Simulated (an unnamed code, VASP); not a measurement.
# TiO2: VASP beside the unnamed code, part 2 of 2

Wanted: the spread between two codes on one cell, functional and k mesh. Of the first pair: The structure shown is the start of the unnamed-code relaxation below; VASP solves that cell, so the two are compared at the walk's first step.

VASP 6.6.1 and the unnamed code.

So far: The structure; the unnamed code: relaxation, PBE; VASP: single point, PBE, start cell, pair 1.

### 3. VASP: single point, PBE, start cell, pair 1 (continued)

Level of this step: PBE, no spin polarisation; plane waves and PAW (Ti_sv, O) (VASP).

Numbers of over 12 decimals in the logs are rounded to 6 here.

Parts of OUTCAR (step 3):

```text
ion  position               nearest neighbor table
   1  0.000  0.000  0.332-   2 1.96   3 1.96   3 1.96   2 1.96   2 1.96   3 1.97
   2  0.333  0.333  0.372-   1 1.96   1 1.96   1 1.96
   3  0.666  0.666  0.292-   1 1.96   1 1.96   1 1.97

  LATTYP: Found a base centered orthorhombic cell.
 ALAT       =     2.7746697351
 B/A-ratio  =     1.7321391436
 C/A-ratio  =    10.2158879097

 Subroutine GETGRP returns: Found  2 space group operations
 (whereof  2 operations were pure point group operations)

The static configuration has the point symmetry C_1h.

 Found     36 irreducible k-points:

   k-points           NKPTS =     36   k-points in BZ     NKDIM =     36   number of bands    NBANDS=     18

   dimension x,y,z NGX =    24 NGY =   24 NGZ =  216
   dimension x,y,z NGXF=    48 NGYF=   48 NGZF=  432

   ENCUT  =  520.0 eV  38.22 Ry    6.18 a.u.   5.16  5.16 52.70*2*pi/ulx,y,z

   NELECT =      24.0000    total number of electrons

 k-points in reciprocal lattice and weights: Automatic mesh
   0.00000000  0.00000000  0.00000000       0.008
   0.09090909  0.00000000  0.00000000       0.033
   0.18181818  0.00000000  0.00000000       0.033
   0.27272727  0.00000000  0.00000000       0.033
   0.36363636  0.00000000  0.00000000       0.033
   0.45454545  0.00000000  0.00000000       0.033
   0.09090909  0.09090909  0.00000000       0.017
   0.18181818  0.09090909  0.00000000       0.033
   0.27272727  0.09090909  0.00000000       0.033
[...]
0.45454545  0.45454545  0.00000000       0.017
  -0.45454545  0.45454545  0.00000000       0.017

 dipolmoment           0.000000      0.000000     -0.000733 electrons x Angstroem

 average (electrostatic) potential at core
       1 -86.8158       2 -80.4522       3 -80.4385

 E-fermi :  -5.5810

 k-point     1 :       0.0000    0.0000    0.0000
  band No.  band energies     occupation
    ...
      8      -9.5611      2.00000
      9      -9.5611      2.00000
     10      -7.7074      2.00000
     11      -6.6345      2.00000
     12      -6.6343      2.00000
     13      -3.8183      0.00000
     14      -3.8177      0.00000
     15      -2.8481      0.00000
     16      -0.1997      0.00000
     17      -0.1976      0.00000
    ...

 k-point     2 :       0.0909    0.0000    0.0000
  band No.  band energies     occupation
    ...
      8      -9.8227      2.00000
      9      -9.4864      2.00000
     10      -7.4312      2.00000
     11      -7.1379      2.00000
     12      -6.8345      2.00000
     13      -3.7918      0.00000
     14      -3.6012      0.00000
     15      -2.8162      0.00000
     16      -0.3872      0.00000
     17      -0.1897      0.00000
    ...

 k-point     3 :       0.1818    0.0000    0.0000
  band No.  band energies     occupation
    ...
      8     -10.1033      2.00000
      9      -9.3188      2.00000
     10      -8.2744      2.00000
     11      -7.2160      2.00000
     12      -7.0694      2.00000
     13      -3.8793      0.00000
     14      -3.1529      0.00000
     15      -2.6627      0.00000
     16      -0.6265      0.00000
     17      -0.1393      0.00000
    ...

  Total        6.2516503      6.2543015     -3.9801674     -0.0022972     -0.0023776     -0.0041183
  in kB       52.9959237     53.0183989    -33.7403146     -0.0194737     -0.0201548     -0.0349114
  external PRESSURE =      24.0913360 kB  Pullay stress =       0.0000000 kB

  energy-cutoff  :      520.00
  volume of cell :      189.00
      direct lattice vectors                 reciprocal lattice vectors
     2.774776000  0.000000000  0.000000000     0.360389451 -0.208092170  0.000000000
     1.387494000  2.402965000  0.000000000     0.000000000  0.416152545  0.000000000
     0.000000000  0.000000000 28.345715000     0.000000000  0.000000000  0.035278701

 POSITION                                       TOTAL-FORCE (eV/Angst)
 -----------------------------------------------------------------------------------
      0.00000      0.00000      9.40383        -0.003882     -0.002241     -0.042078
      1.38514      0.79967     10.53896         0.000074      0.000043     -1.708059
      2.77224      1.60047      8.26610         0.003808      0.002198      1.750138
 -----------------------------------------------------------------------------------
    total drift:                                0.000413     -0.000351      0.000215

  FREE ENERGIE OF THE ION-ELECTRON SYSTEM (eV)
  ---------------------------------------------------
  free  energy   TOTEN  =       -25.7542687956 eV

  energy  without entropy=      -25.7542687955  energy(sigma->0) =      -25.75426880

 vacuum level on the upper side and lower side of the slab         2.074         2.094

 total charge
# of ion       s       p       d       tot
------------------------------------------
    1        2.234   6.339   1.879  10.452
    2        1.588   3.432   0.000   5.019
    3        1.588   3.430   0.000   5.018
--------------------------------------------------
tot          5.410  13.201   1.879  20.489

[... 3 further parts left out ...]
```

This run has no spin polarisation, so a moment on Ti, if there is one, isn't seen.

### 4. Differences

Known differences besides the potentials themselves: the unnamed code cuts the interaction across the vacuum, VASP repeats the sheet with a dipole correction (LDIPOL); the cutoff is 420 eV in the unnamed code and 520 eV in VASP. Total energies have different zeros and are not compared.

Forces (eV/Å; atoms numbered as in POSCAR):

```csv
atom,"unnamed code x, y, z","VASP x, y, z"
Ti1,"-0.003, -0.002, -0.042","-0.004, -0.002, -0.042"
O2,"0.000, 0.000, -1.789","0.000, 0.000, -1.708"
O3,"0.003, 0.002, 1.830","0.004, 0.002, 1.750"
```

The forces differ by 38 meV/Å r.m.s., which is 4.6 % of the r.m.s. force of 0.815 eV/Å (both taken over all components). Where the cell holds vacuum, a pressure given here is an average over it and none of the material.

### 5. The unnamed code: relaxation, PBE

This run makes the geometry at which the two programs are then compared.

The structure compared here is the end of the unnamed-code relaxation.

This is the run of step 2 again, met here at its other cell.

### 6. VASP: single point, PBE, relaxed cell, pair 2

The same cell, functional, mesh and smearing now go to VASP, with its own data sets.

File INCAR:

```
SYSTEM = TiO2
PREC = Accurate
ENCUT = 520
EDIFF = 1E-06
NELM = 120
ISMEAR = -1
SIGMA = 0.05
LREAL = .FALSE.
ALGO = Normal
GGA = PE
NBANDS = 18
LASPH = .TRUE.
LORBIT = 11
LWAVE = .FALSE.
LCHARG = .FALSE.
ISIF = 2
LDIPOL = .TRUE.
IDIPOL = 3
DIPOL = 0.5 0.5 0.332
LVHAR = .TRUE.
GGA_COMPAT = .FALSE.
EFERMI = MIDGAP
NELMDL = -8
KPAR = 2
```

File POSCAR:

```
TiO2
1.0
    2.9892020746     -0.0000666518      0.0000000000
    1.4946573733      2.5886924081      0.0000000000
    0.0000000000      0.0000000000     28.3457150532
Ti O
1 2
Direct
    0.9996490127      0.9996490127      0.3317250655
    0.3329245625      0.3329245625      0.3657687538
    0.6662518248      0.6662518248      0.2976790181
```

File KPOINTS:

```
Automatic mesh
0
Gamma
11 11 1
0 0 0
```

PAW data sets: Ti_sv and O (PBE family, release 64).

Launch:

```sh
$ mpirun -np 2 vasp_std
```

Output:

```text
[... set-up lines as in an earlier step ...]
 entering main loop
       N       E                     dE             d eps       ncg     rms          rms(c)
DAV:   1     0.227625551708E+03    0.22763E+03   -0.11700E+04  1584   0.106E+03
DAV:   2     0.204641823064E+01   -0.22558E+03   -0.21736E+03  1770   0.292E+02
DAV:   3    -0.334082666401E+02   -0.35455E+02   -0.35062E+02  1994   0.120E+02
DAV:   4    -0.348198755594E+02   -0.14116E+01   -0.14096E+01  1826   0.230E+01
[...]
DAV:  26    -0.264972128296E+02   -0.48353E-05   -0.95669E-08  1200   0.194E-03    0.277E-04
DAV:  27    -0.264972145831E+02   -0.17535E-05   -0.24389E-08  1094   0.125E-03    0.538E-04
DAV:  28    -0.264972152216E+02   -0.63849E-06   -0.69612E-09   912   0.811E-04
   1 F= -.26497215E+02 E0= -.26497215E+02  d E =-.955087E-12
```

OUTCAR, selected parts (step 6):

```text
  Total        0.1944628      0.1944841      0.0613878     -0.0000184     -0.0002212     -0.0003831
  in kB        1.4204253      1.4205810      0.4483986     -0.0001348     -0.0016154     -0.0027985
  external PRESSURE =       1.0964683 kB  Pullay stress =       0.0000000 kB

 POSITION                                       TOTAL-FORCE (eV/Angst)
 -----------------------------------------------------------------------------------
      4.48229      2.58772      9.40298        -0.000346     -0.000200     -0.000606
      1.49279      0.86182     10.36798         0.000013      0.000007      0.057630
      2.98738      1.72468      8.43792         0.000334      0.000193     -0.057024
 -----------------------------------------------------------------------------------
    total drift:                                0.000285      0.000164      0.000804

  FREE ENERGIE OF THE ION-ELECTRON SYSTEM (eV)
  ---------------------------------------------------
  free  energy   TOTEN  =       -26.4972152216 eV

  energy  without entropy=      -26.4972152216  energy(sigma->0) =      -26.49721522

[... 1 part as in an earlier step ...]

[... 2 further parts left out ...]
[key lines of the parts left out:]
E-fermi :  -5.1874
```

### 7. Comparison

The two programs side by side:

| quantity | unnamed code | VASP | difference |
| --- | --- | --- | --- |
| gap on the k mesh (eV) | 2.722 | 2.697 | +0.025 |

Forces (eV/Å; atoms numbered as in POSCAR):

| atom | unnamed code x, y, z | VASP x, y, z |
| --- | --- | --- |
| Ti1 | 0.000, 0.000, -0.001 | 0.000, 0.000, -0.001 |
| O2 | 0.000, 0.000, -0.002 | 0.000, 0.000, 0.058 |
| O3 | 0.000, 0.000, 0.003 | 0.000, 0.000, -0.057 |

The forces differ by 28 meV/Å r.m.s., where the r.m.s. force is 0.001 eV/Å in the unnamed code and 0.027 eV/Å in VASP: the atoms lie near their places of rest in the unnamed code, so a percentage would say little (all taken over all components). A gap on the mesh is an upper bound, since the band edges may lie between its points. Where the cell holds vacuum, a pressure given here is an average over it and none of the material.

### 8. Outcome

```yaml
r_m_s_force_difference_single_point_pbe_start_cell_pair_1: 4.6 % of the r.m.s. force
r_m_s_force_difference_single_point_pbe_relaxed_cell_pair_2: 28 meV/Å
```

In words: The r.m.s. force difference is 28 meV/Å (single point, PBE, relaxed cell, pair 2), beyond the 12 meV/Å picked in this series as the mark of a large difference. What causes the difference of the single point, PBE, start cell, pair 1 pair stays open here. What causes the difference of the single point, PBE, relaxed cell, pair 2 pair stays open here. Such differences can come from data sets, numerical settings and the points named under the comparisons, not from the functional's error against experiment.

[Lines on the potential files, build, host, timing and source positions are cut from VASP's logs without a mark.]

[Logs are printed without paths, hosts, clocks, repeated set-up lines and the standing remarks that a program may print on its own settings, such as how far it seeks lower states.]

[Hosts, paths, dates, database ids (printed as entryN), source tags and the programs' standing remarks are cut or masked in the printed files.]

[VASP runs that did not converge can be left out without a line of their own.]
